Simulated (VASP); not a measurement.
HgPt:

```
Hg Pt
1.0
     3.01010    0.00000    0.00000
     0.00000    3.01010    0.00000
     0.00000    0.00000    3.87533
Hg Pt
1 1
Direct
  0.00000 0.00000 0.00000
  0.50000 0.50000 0.50000
```

* Program: VASP 6.6.1
* Task: relaxation of cell and atoms
* Functional: PBEsol
* Potentials or basis: VASP PAW PBE potentials, release 64 (Hg, Pt)
* Cutoff: 600 eV
* k mesh: 11 × 11 × 9
* Occupations: fermi-dirac, width 0.05 eV
* Spin: no spin polarisation

At the start: pressure -2.7 GPa; volume 17.56 Å³/atom.

Where does the relaxation end?

Over 9 steps the energy falls by 2.7 meV/atom and the volume is 17.28 Å³/atom (-1.6 %); space group P4/mmm (No. 123, to 0.05 Å).

Step by step:
| step | energy change (eV) | largest force (eV/Å) | pressure (GPa) | volume (Å³) |
| --- | --- | --- | --- | --- |
| 1 | 0.0000 | 0.0000 | -2.67 | 35.11 |
| 2 | 0.0093 | 0.0000 | 5.17 | 33.65 |
| 3 | -0.0048 | 0.0000 | 0.01 | 34.56 |
| 4 | -0.0048 | 0.0000 | 0.09 | 34.55 |
| 5 | -0.0051 | 0.0000 | 0.08 | 34.55 |
| 6 | -0.0054 | 0.0000 | 0.06 | 34.55 |
| 7 | -0.0054 | 0.0000 | 0.06 | 34.55 |
| 8 | -0.0054 | 0.0000 | -0.15 | 34.59 |
| 9 | -0.0054 | 0.0000 | -0.01 | 34.56 |

Final structure:
```
Hg Pt
1.0
     2.98075    0.00000    0.00000
     0.00000    2.98075    0.00000
     0.00000    0.00000    3.88999
Hg Pt
1 1
Direct
  0.00000 0.00000 0.00000
  0.50000 0.50000 0.50000
```

Caveat: the PAW data sets were made with another functional, which shifts forces and pressure a little.

The PBEsol cell relaxation behind this (2 atoms in its input) took 4.7 min on one MPI rank of AMD EPYC 7R43 (Zen 3). Command: `mpirun -np 1 vasp_std > vasp.out`. The host was shared with other jobs, which can slow a run.
